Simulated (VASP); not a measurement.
# CuBiSeO: band edges, masses and strain, part 2 of 3

Wanted: where the band edges of CuBiSeO lie, how heavy the carriers are and how strain moves the gap. The start is a computed cell from the Materials Project.

VASP 6.6.1, plane waves and PAW; the level of theory is named at each step.

Still holding for the runs below: This run has no spin polarisation, although Cu can carry a moment.

So far: The starting structure; Relaxation of the atoms.

**3. Bands on a dense mesh**

Level of this step: LDA, no spin polarisation; plane waves and PAW (Cu, Bi_d, Se, O) (VASP).

A dense even mesh and a path are solved together, since either alone can miss a band edge.

INCAR reads:

```
SYSTEM = CuBiSeO
PREC = Accurate
ENCUT = 520
EDIFF = 1E-06
NELM = 100
ISMEAR = 0
SIGMA = 0.02
LREAL = .FALSE.
ALGO = Normal
GGA = CA
NBANDS = 59
LORBIT = 11
LWAVE = .FALSE.
LCHARG = .FALSE.
KPAR = 8
ISIF = 2
```

POSCAR reads:

```
CuBiSeO
1.0
    3.9497130000      0.0000000000      0.0000000000
    0.0000000000      3.9497130000      0.0000000000
    0.0000000000      0.0000000000      9.0675050000
Cu Bi Se O
2 2 2 2
Direct
    0.0000000000      0.0000000000      0.5000000000
    0.5000000000      0.5000000000      0.5000000000
    0.0000000000      0.5000000000      0.8627160189
    0.5000000000      0.0000000000      0.1372839811
    0.5000000000      0.0000000000      0.6677103666
    0.0000000000      0.5000000000      0.3322896334
    0.5000000000      0.5000000000      0.0000000000
    0.0000000000      0.0000000000      0.0000000000
```

KPOINTS reads:

```
Automatic mesh
0
Gamma
10 10 6
0 0 0
```

KPOINTS_OPT reads:

```
Line mode
24
Line-mode
Reciprocal
  0.00000000   0.00000000   0.00000000 GAMMA
  0.00000000   0.50000000   0.00000000 X

  0.00000000   0.50000000   0.00000000 X
  0.50000000   0.50000000   0.00000000 M

  0.50000000   0.50000000   0.00000000 M
  0.00000000   0.00000000   0.00000000 GAMMA

  0.00000000   0.00000000   0.00000000 GAMMA
  0.00000000   0.00000000   0.50000000 Z

  0.00000000   0.00000000   0.50000000 Z
  0.00000000   0.50000000   0.50000000 R

  0.00000000   0.50000000   0.50000000 R
  0.50000000   0.50000000   0.50000000 A

  0.50000000   0.50000000   0.50000000 A
  0.00000000   0.00000000   0.50000000 Z

  0.00000000   0.50000000   0.00000000 X
  0.00000000   0.50000000   0.50000000 R

  0.50000000   0.50000000   0.00000000 M
  0.50000000   0.50000000   0.50000000 A
```

The projector-augmented-wave data sets are Cu, Bi_d, Se and O (LDA family, release 64).

The run is started by

```
> mpirun -np 8 vasp_std
```

The log of the run:

```text
[banner, memory and clock lines left out]
running    8 mpi-ranks, on    1 nodes
 distrk:  each k-point on    1 cores,    8 groups
 distr:  one band on    1 cores,    1 groups

 POSCAR found type information on POSCAR CuBiSeO
 POSCAR found :  4 types and       8 ions
 [... a notice as in an earlier step ...]

 LDA part: xc-table for (Slater(with rela. corr.)+CA(PZ))
 , standard interpolation
 POSCAR, INCAR and KPOINTS ok, starting setup
 FFT: planning ... GRIDC
 FFT: planning ... GRID_SOFT
 FFT: planning ... GRID
 WAVECAR not read
 entering main loop
       N       E                     dE             d eps       ncg     rms          rms(c)
DAV:   1     0.878750628122E+03    0.87875E+03   -0.33176E+04 10056   0.165E+03
DAV:   2     0.115295599834E+03   -0.76346E+03   -0.70980E+03  9960   0.458E+02
DAV:   3    -0.376472794531E+02   -0.15294E+03   -0.14317E+03 11136   0.197E+02
DAV:   4    -0.486112161579E+02   -0.10964E+02   -0.10759E+02 13045   0.569E+01
DAV:   5    -0.490529094985E+02   -0.44169E+00   -0.44134E+00 15312   0.123E+01    0.155E+01
DAV:   6    -0.457903267524E+02    0.32626E+01   -0.28440E+01 14936   0.749E+01    0.996E+00
DAV:   7    -0.436890121722E+02    0.21013E+01   -0.88437E+00 13368   0.572E+01    0.356E+00
DAV:   8    -0.437148085812E+02   -0.25796E-01   -0.15507E+00 13720   0.495E+00    0.170E+00
DAV:   9    -0.436864619662E+02    0.28347E-01   -0.76989E-02 15146   0.268E+00    0.642E-01
DAV:  10    -0.436826580627E+02    0.38039E-02   -0.53310E-02 13352   0.336E+00    0.331E-01
DAV:  11    -0.436811499737E+02    0.15081E-02   -0.93125E-03 15224   0.154E+00    0.905E-02
DAV:  12    -0.436813143341E+02   -0.16436E-03   -0.18785E-03 15208   0.538E-01    0.703E-02
DAV:  13    -0.436812025878E+02    0.11175E-03   -0.46974E-04 14960   0.297E-01    0.979E-03
DAV:  14    -0.436812057833E+02   -0.31955E-05   -0.52252E-05 14656   0.407E-02    0.744E-03
DAV:  15    -0.436812056607E+02    0.12268E-06   -0.42806E-06 11640   0.133E-02
   1 F= -.43681206E+02 E0= -.43681165E+02  d E =-.806661E-04
 Start KPOINTS_OPT (optional k-point list driver)
k-point batch [1-84\216]
       N       E                     dE             ncg
DAV:   1     0.539578926669E+05   -0.61716E+05    10102
DAV:   2    -0.917955884977E+04   -0.63137E+05     9928
DAV:   3    -0.219638259783E+05   -0.12784E+05    11081
DAV:   4    -0.228702565178E+05   -0.90643E+03    13012
DAV:   5    -0.229056709684E+05   -0.35414E+02    15200
DAV:   6    -0.229066343344E+05   -0.96337E+00    15308
DAV:   7    -0.229066635159E+05   -0.29182E-01    15176
DAV:   8    -0.229066650999E+05   -0.15840E-02    15984
DAV:   9    -0.229066651488E+05   -0.48894E-04    12616
DAV:  10    -0.229066651513E+05   -0.25271E-05     7760
DAV:  11    -0.229066651522E+05   -0.85088E-06     7576
[...]
k-point batch [169-216\216]
       N       E                     dE             ncg
DAV:   1     0.985128493733E+05   -0.81600E+05     5763
DAV:   2     0.625896767684E+05   -0.35923E+05     5712
DAV:   3     0.554249535154E+05   -0.71647E+04     6475
DAV:   4     0.549502290392E+05   -0.47472E+03     7380
DAV:   5     0.549314177079E+05   -0.18811E+02     8656
DAV:   6     0.549308962327E+05   -0.52148E+00     8632
DAV:   7     0.549308785896E+05   -0.17643E-01     8720
DAV:   8     0.549308777436E+05   -0.84598E-03     9024
DAV:   9     0.549308777161E+05   -0.27572E-04     7120
DAV:  10     0.549308777146E+05   -0.14322E-05     4456
DAV:  11     0.549308777142E+05   -0.43380E-06     4288
```

Wall time 7.3 min (8 MPI ranks of AMD EPYC 7R43, shared host); peak memory 7.6 GiB.

Parts of OUTCAR (step 3):

```text
 Found     84 irreducible k-points:

   k-points           NKPTS =     84   k-points in BZ     NKDIM =     84   number of bands    NBANDS=     59

   NELECT =      76.0000    total number of electrons

 E-fermi :   6.7597

 k-point     1 :       0.0000    0.0000    0.0000
  band No.  band energies     occupation
    ...
     34       5.2781      2.00000
     35       5.4154      2.00000
     36       5.9237      2.00000
     37       6.3938      2.00000
     38       6.3938      2.00000
     39       6.8275      0.00000
     40       7.5131      0.00000
     41       9.6375      0.00000
     42       9.6375      0.00000
     43      10.1018      0.00000
    ...

 k-point     2 :       0.1000    0.0000    0.0000
  band No.  band energies     occupation
    ...
     34       5.1710      2.00000
     35       5.5336      2.00000
     36       6.0034      2.00000
     37       6.2812      2.00000
     38       6.4286      2.00000
     39       7.2730      0.00000
     40       7.7481      0.00000
     41       9.0576      0.00000
     42       9.5986      0.00000
     43      10.1125      0.00000
    ...

  Total       -5.3499842     -5.3499842     -4.4874178      0.0000000     -0.0000000      0.0000000
  in kB      -60.5960342    -60.5960342    -50.8262662      0.0000000     -0.0000000      0.0000000
  external PRESSURE =     -57.3394449 kB  Pullay stress =       0.0000000 kB

 POSITION                                       TOTAL-FORCE (eV/Angst)
 -----------------------------------------------------------------------------------
      0.00000      0.00000      4.53375         0.000000      0.000000      0.000000
      1.97486      1.97486      4.53375        -0.000000      0.000000      0.000000
      0.00000      1.97486      7.82268        -0.000000      0.000000     -0.004721
      1.97486      0.00000      1.24482         0.000000      0.000000      0.004721
      1.97486      0.00000      6.05447        -0.000000      0.000000     -0.001620
      0.00000      1.97486      3.01304        -0.000000      0.000000      0.001620
      1.97486      1.97486      0.00000         0.000000     -0.000000      0.000000
      0.00000      0.00000      0.00000        -0.000000      0.000000      0.000000
 -----------------------------------------------------------------------------------
    total drift:                                0.000000      0.000000      0.000000

  FREE ENERGIE OF THE ION-ELECTRON SYSTEM (eV)
  ---------------------------------------------------
  free  energy   TOTEN  =       -43.6812056607 eV

  energy  without entropy=      -43.6811249946  energy(sigma->0) =      -43.68116533

 total charge
# of ion       s       p       d       tot
------------------------------------------
    1        0.354   0.323   9.280   9.957
    2        0.354   0.323   9.280   9.957
    3        1.633   0.898  10.003  12.534
    4        1.633   0.898  10.003  12.534
    5        1.450   2.344   0.049   3.843
    6        1.450   2.344   0.049   3.843
    7        1.570   3.373   0.000   4.943
    8        1.570   3.373   0.000   4.943
--------------------------------------------------
tot         10.015  13.874  38.665  62.554

[... 6 parts as in an earlier step ...]

[... 7 further parts left out ...]
```

This step gave:

* SCF cycles: 15
* bands: 59
* irreducible k-points: 84
* Fermi energy: 6.760 eV
* pressure: -5.734 GPa

Electronic bands along the path, in eV, zero at the Fermi level; # counts the bands kept:

```
          point    #19    #20    #21    #22    #23   #24   #25   #26
              Γ  -1.34  -0.84  -0.37  -0.37   0.07  0.75  2.88  2.88
0.48 of the way  -0.94  -0.65  -0.46  -0.20   1.27  1.53  1.78  2.68
              X  -0.73  -0.73  -0.28  -0.28   1.68  1.68  2.88  2.88
0.48 of the way  -1.37  -1.37  -1.05  -1.05   1.81  1.81  2.40  2.40
              M  -1.90  -1.90  -1.33  -1.33   0.43  0.43  2.50  2.50
0.52 of the way  -1.19  -1.09  -0.75  -0.43   1.09  2.03  2.42  2.53
              Γ  -1.34  -0.84  -0.37  -0.37   0.07  0.75  2.88  2.88
0.48 of the way  -1.34  -0.81  -0.22  -0.22   0.11  0.43  2.51  2.51
              Z  -1.34  -0.66  -0.05  -0.04  -0.04  0.19  2.18  2.18
0.48 of the way  -1.02  -0.88  -0.65  -0.01   1.42  1.55  2.40  2.54
              R  -0.67  -0.67  -0.29  -0.29   1.54  1.54  2.94  2.94
0.48 of the way  -1.35  -1.35  -0.82  -0.82   1.14  1.14  3.04  3.04
              A  -1.90  -1.90  -1.16  -1.16   1.33  1.33  2.36  2.36
0.48 of the way  -1.33  -1.16  -1.04  -0.43   0.98  2.18  2.36  2.85
              Z  -1.34  -0.66  -0.05  -0.04  -0.04  0.19  2.18  2.18
      jump to X  -0.73  -0.73  -0.28  -0.28   1.68  1.68  2.88  2.88
0.48 of the way  -0.70  -0.70  -0.28  -0.28   1.61  1.61  2.91  2.91
              R  -0.67  -0.67  -0.29  -0.29   1.54  1.54  2.94  2.94
      jump to M  -1.90  -1.90  -1.33  -1.33   0.43  0.43  2.50  2.50
0.48 of the way  -1.90  -1.90  -1.23  -1.23   0.75  0.75  2.65  2.65
              A  -1.90  -1.90  -1.16  -1.16   1.33  1.33  2.36  2.36
```

Of the projections kept (Cu, Bi, Se, O), the largest for each band there; the rest of the weight can lie on other orbitals:

| point | #19 | #20 | #21 | #22 | #23 | #24 | #25 | #26 |
| --- | --- | --- | --- | --- | --- | --- | --- | --- |
| Γ | Cu 1.00 | Cu 0.56 | Cu 0.55 | Cu 0.55 | Bi 0.68 | Bi 0.59 | Bi 0.60 | Bi 0.60 |
| X | Cu 0.67 | Cu 0.67 | Cu 0.59 | Cu 0.59 | Bi 0.35 | Bi 0.35 | Bi 0.75 | Bi 0.75 |
| M | Cu 1.00 | Cu 1.00 | Cu 0.92 | Cu 0.92 | Bi 0.46 | Bi 0.46 | Bi 0.43 | Bi 0.43 |
| Γ | Cu 1.00 | Cu 0.56 | Cu 0.55 | Cu 0.55 | Bi 0.68 | Bi 0.59 | Bi 0.60 | Bi 0.60 |
| Z | Cu 1.00 | Se 0.53 | Bi 0.71 | Cu 0.54 | Cu 0.54 | Bi 0.57 | Bi 0.73 | Bi 0.73 |
| R | Cu 0.66 | Cu 0.66 | Cu 0.59 | Cu 0.59 | Bi 0.40 | Bi 0.40 | Bi 0.74 | Bi 0.74 |

At -5.7 GPa the cell is away from the equilibrium volume of this level: left free, it would shrink.

(Part 2 of 3 ends here.)

[Lines on the potential files, build, host, timing and source positions are cut from VASP's logs without a mark.]

[Logs are printed without paths, hosts, clocks, repeated set-up lines and the standing remarks that a program may print on its own settings, such as how far it seeks lower states.]

[Hosts, paths, dates, database ids (printed as entryN), source tags and the programs' standing remarks are cut or masked in the printed files.]

[In band tables of VASP the shares of atoms and orbitals are scaled to a sum of 1 inside the atoms' spheres.]
